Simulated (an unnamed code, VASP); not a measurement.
## CaC2 in two plane-wave programs

Aim: how closely do two programs agree when they are given the same cell, functional and k mesh? The cell is taken from a series of VASP runs on this material, whose earlier steps may have relaxed, scaled or displaced it; both programs get it as it stands.

Main program and level: unnamed code; plane waves, with VASP 6.6.1 beside it; band structure at HSE06.

### 1. Starting point

Symmetry: I4/mmm, No. 139, tetragonal system. Conventional cell: a = 3.869 Å, b = 3.869 Å, c = 6.404 Å, α = 90.00°, β = 90.00°, γ = 90.00°. Ca has 10 C at 2.57 to 2.81 Å nearest. C has 1 C at 1.26 Å and 5 Ca at 2.57 to 2.81 Å nearest. Farther neighbours are not listed.

### 2. VASP: band structure, HSE06

Levels along a path test the potential and the projectors away from the mesh points.

Lines of VASP's logs that name or quote its potential files are left out.

The run reads the wave functions of an earlier VASP run, which isn't shown here.

INCAR reads:

```
SYSTEM = CaC2
PREC = Accurate
ENCUT = 520
EDIFF = 1E-06
NELM = 100
ISMEAR = 0
SIGMA = 0.02
LREAL = .FALSE.
ALGO = Normal
LHFCALC = .TRUE.
AEXX = 0.25
GGA = PE
HFSCREEN = 0.2
LASPH = .TRUE.
NBANDS = 15
PRECFOCK = Fast
LORBIT = 11
LWAVE = .FALSE.
LCHARG = .FALSE.
KPAR = 4
ISIF = 2
```

POSCAR reads:

```
CaC2
1.0
   -1.9342990000      1.9342990000      3.2021110000
    1.9342990000     -1.9342990000      3.2021110000
    1.9342990000      1.9342990000     -3.2021110000
Ca C
1 2
Direct
    0.0000000000      0.0000000000      0.0000000000
    0.5986632771      0.5986632771      0.0000000000
    0.4013367229      0.4013367229      0.0000000000
```

KPOINTS reads:

```
Automatic mesh
0
Gamma
6 6 6
0 0 0
```

KPOINTS_OPT reads:

```
Line mode
8
Line-mode
Reciprocal
  0.00000000   0.00000000   0.00000000 GAMMA
  0.00000000   0.00000000   0.50000000 X

  0.00000000   0.00000000   0.50000000 X
 -0.18245025   0.18245025   0.50000000 Y

 -0.18245025   0.18245025   0.50000000 Y
 -0.34122512   0.34122512   0.34122512 S

 -0.34122512   0.34122512   0.34122512 S
  0.00000000   0.00000000   0.00000000 GAMMA

  0.00000000   0.00000000   0.00000000 GAMMA
  0.50000000   0.50000000  -0.50000000 Z

  0.50000000   0.50000000  -0.50000000 Z
  0.34122512   0.65877488  -0.34122512 S1

  0.34122512   0.65877488  -0.34122512 S1
  0.00000000   0.50000000   0.00000000 N

  0.00000000   0.50000000   0.00000000 N
  0.25000000   0.25000000   0.25000000 P

  0.25000000   0.25000000   0.25000000 P
  0.50000000   0.50000000  -0.18245025 Y1

  0.50000000   0.50000000  -0.18245025 Y1
  0.50000000   0.50000000  -0.50000000 Z

  0.00000000   0.00000000   0.50000000 X
  0.25000000   0.25000000   0.25000000 P
```

PAW data sets: Ca_sv and C (PBE family, release 64).

Launch:

```
$ mpirun -np 4 vasp_std
```

Numbers of over 12 decimals in the logs are rounded to 6 here.

Log:

```text
[banner, memory and clock lines left out]
running    4 mpi-ranks, on    1 nodes
 distrk:  each k-point on    1 cores,    4 groups
 distr:  one band on    1 cores,    1 groups

 POSCAR found type information on POSCAR CaC
 POSCAR found :  2 types and       3 ions
 LDA part: xc-table for (Slater+PW92), standard interpolation
 found WAVECAR, reading the header
 POSCAR, INCAR and KPOINTS ok, starting setup
 FFT: planning ... GRIDC
 FFT: planning ... GRID_SOFT
 FFT: planning ... GRID
 reading WAVECAR
 the WAVECAR file was read successfully
 initial charge from wavefunction
 entering main loop
       N       E                     dE             d eps       ncg     rms          rms(c)
DAV:   1    -0.230598116337E+02   -0.23060E+02   -0.48204E-01  1019   0.471E+00    0.600E-01
DAV:   2    -0.230641867334E+02   -0.43751E-02   -0.18033E-02  1274   0.101E+00    0.395E-01
DAV:   3    -0.230633713320E+02    0.81540E-03   -0.11564E-03  1318   0.317E-01    0.229E-01
DAV:   4    -0.230630540008E+02    0.31733E-03   -0.25712E-04  1475   0.155E-01    0.129E-01
DAV:   5    -0.230629538751E+02    0.10013E-03   -0.66203E-05  1437   0.724E-02    0.718E-02
DAV:   6    -0.230629218536E+02    0.32022E-04   -0.19747E-05  1368   0.357E-02    0.404E-02
DAV:   7    -0.230629115971E+02    0.10256E-04   -0.58521E-06  1307   0.183E-02    0.225E-02
DAV:   8    -0.230629085530E+02    0.30441E-05   -0.16269E-06  1065   0.101E-02    0.130E-02
DAV:   9    -0.230629077605E+02    0.79246E-06   -0.77693E-07   891   0.723E-03
   1 F= -.23062908E+02 E0= -.23062908E+02  d E =-.246774E-55
 Start KPOINTS_OPT (optional k-point list driver)
k-point batch [1-30\88]
       N       E                     dE             ncg
DAV:   1    -0.274376266672E+04   -0.18350E+05      900
DAV:   2    -0.704476914627E+04   -0.43010E+04     1082
DAV:   3    -0.733505102770E+04   -0.29028E+03     1213
DAV:   4    -0.734619181881E+04   -0.11141E+02     1544
DAV:   5    -0.734645401147E+04   -0.26219E+00     1294
DAV:   6    -0.734646014842E+04   -0.61370E-02     1306
DAV:   7    -0.734646036762E+04   -0.21920E-03     1305
DAV:   8    -0.734646037103E+04   -0.34136E-05      916
DAV:   9    -0.734646037134E+04   -0.30505E-06      891
[...]
k-point batch [61-88\88]
       N       E                     dE             ncg
DAV:   1    -0.159781278194E+04   -0.20785E+05      848
DAV:   2    -0.538322073988E+04   -0.37854E+04      973
DAV:   3    -0.563521281218E+04   -0.25199E+03     1121
DAV:   4    -0.564627104129E+04   -0.11058E+02     1475
DAV:   5    -0.564652350544E+04   -0.25246E+00     1203
DAV:   6    -0.564652955286E+04   -0.60474E-02     1255
DAV:   7    -0.564652977635E+04   -0.22349E-03     1253
DAV:   8    -0.564652977998E+04   -0.36297E-05      888
DAV:   9    -0.564652978020E+04   -0.22138E-06      868
```

Parts of OUTCAR (step 2):

```text
ion  position               nearest neighbor table
   1  0.000  0.000  0.000-   2 2.57   3 2.57
   2  0.599  0.599  0.000-   3 1.26   1 2.57
   3  0.401  0.401  0.000-   2 1.26   1 2.57

  LATTYP: Found a body centered tetragonal cell.
 ALAT       =     3.8685980000
 C/A-ratio  =     1.6554374479

 Subroutine GETGRP returns: Found 16 space group operations
 (whereof 16 operations were pure point group operations)

The static configuration has the point symmetry D_4h.

 Found     30 irreducible k-points:

   k-points           NKPTS =     30   k-points in BZ     NKDIM =    216   number of bands    NBANDS=     15

   dimension x,y,z NGX =    32 NGY =   32 NGZ =   32
   dimension x,y,z NGXF=    64 NGYF=   64 NGZF=   64

   ENCUT  =  520.0 eV  38.22 Ry    6.18 a.u.   7.83  7.83  7.83*2*pi/ulx,y,z

   NELECT =      18.0000    total number of electrons

 k-points in reciprocal lattice and weights: Automatic mesh
   0.00000000  0.00000000  0.00000000       0.005
   0.16666667  0.00000000  0.00000000       0.037
   0.33333333  0.00000000 -0.00000000       0.037
   0.50000000  0.00000000  0.00000000       0.019
   0.16666667  0.16666667  0.00000000       0.037
   0.33333333  0.16666667  0.00000000       0.074
   0.50000000  0.16666667  0.00000000       0.074
  -0.33333333  0.16666667  0.00000000       0.074
  -0.16666667  0.16666667  0.00000000       0.019
[...]
-0.33333333 -0.33333333  0.33333333       0.009
   0.50000000  0.50000000  0.50000000       0.005

  exchange ACFDT corr.  =         0.00000000  see jH, gK, PRB 81, 115126

 average (electrostatic) potential at core
       1 -41.3744       2 -47.1477       3 -47.1477

 E-fermi :   0.7756

 k-point     1 :       0.0000    0.0000    0.0000
  band No.  band energies     occupation
    ...
      5     -13.5027      2.00000
      6      -2.3505      2.00000
      7      -1.9107      2.00000
      8      -0.0798      2.00000
      9      -0.0798      2.00000
     10       5.2994      0.00000
     11       5.2994      0.00000
     12       6.6483      0.00000
     13       7.4022      0.00000
     14       8.3899      0.00000
    ...

 k-point     2 :       0.1667    0.0000    0.0000
  band No.  band energies     occupation
    ...
      5     -13.3800      2.00000
      6      -3.0234      2.00000
      7      -1.4155      2.00000
      8      -0.3785      2.00000
      9      -0.3408      2.00000
     10       5.4930      0.00000
     11       5.7370      0.00000
     12       7.0330      0.00000
     13       8.0536      0.00000
     14       8.9209      0.00000
    ...

 k-point     3 :       0.3333    0.0000   -0.0000
  band No.  band energies     occupation
    ...
      5     -13.1295      2.00000
      6      -3.7319      2.00000
      7      -1.4812      2.00000
      8      -0.7920      2.00000
      9      -0.4524      2.00000
     10       6.1773      0.00000
     11       6.8810      0.00000
     12       8.0738      0.00000
     13       9.1896      0.00000
     14      10.0369      0.00000
    ...

  Total        0.1740502      0.1740502     -1.2664610      0.0000000      0.0000000      0.0000000
  in kB        5.8189074      5.8189074    -42.3407755      0.0000000      0.0000000      0.0000000
  external PRESSURE =     -10.2343202 kB  Pullay stress =       0.0000000 kB

  energy-cutoff  :      520.00
  volume of cell :       47.92
      direct lattice vectors                 reciprocal lattice vectors
    -1.934299000  1.934299000  3.202111000     0.000000000  0.258491578  0.156146992
     1.934299000 -1.934299000  3.202111000     0.258491578  0.000000000  0.156146992
     1.934299000  1.934299000 -3.202111000     0.258491578  0.258491578  0.000000000

 POSITION                                       TOTAL-FORCE (eV/Angst)
 -----------------------------------------------------------------------------------
      0.00000      0.00000      0.00000        -0.000000     -0.000000     -0.000000
      0.00000      0.00000      3.83397        -0.000000     -0.000000     -1.047193
      0.00000      0.00000      2.57025         0.000000      0.000000      1.047193
 -----------------------------------------------------------------------------------
    total drift:                               -0.000000     -0.000000     -0.000000

  FREE ENERGIE OF THE ION-ELECTRON SYSTEM (eV)
  ---------------------------------------------------
  free  energy   TOTEN  =       -23.0629077605 eV

  energy  without entropy=      -23.0629077605  energy(sigma->0) =      -23.06290776

 total charge
# of ion       s       p       d       tot
------------------------------------------
    1        2.026   5.868   0.179   8.073
    2        0.942   1.580   0.000   2.522
    3        0.942   1.580   0.000   2.522
--------------------------------------------------
tot          3.910   9.029   0.179  13.117

[... 3 further parts left out ...]
```

The run ends at a pressure of -1.02 GPa, with forces up to 1.0 eV/Å.

[end of part 1 of 2]

[Lines on the potential files, build, host, timing and source positions are cut from VASP's logs without a mark.]

[Logs are printed without paths, hosts, clocks, repeated set-up lines and the standing remarks that a program may print on its own settings, such as how far it seeks lower states.]

[Hosts, paths, dates, database ids (printed as entryN), source tags and the programs' standing remarks are cut or masked in the printed files.]
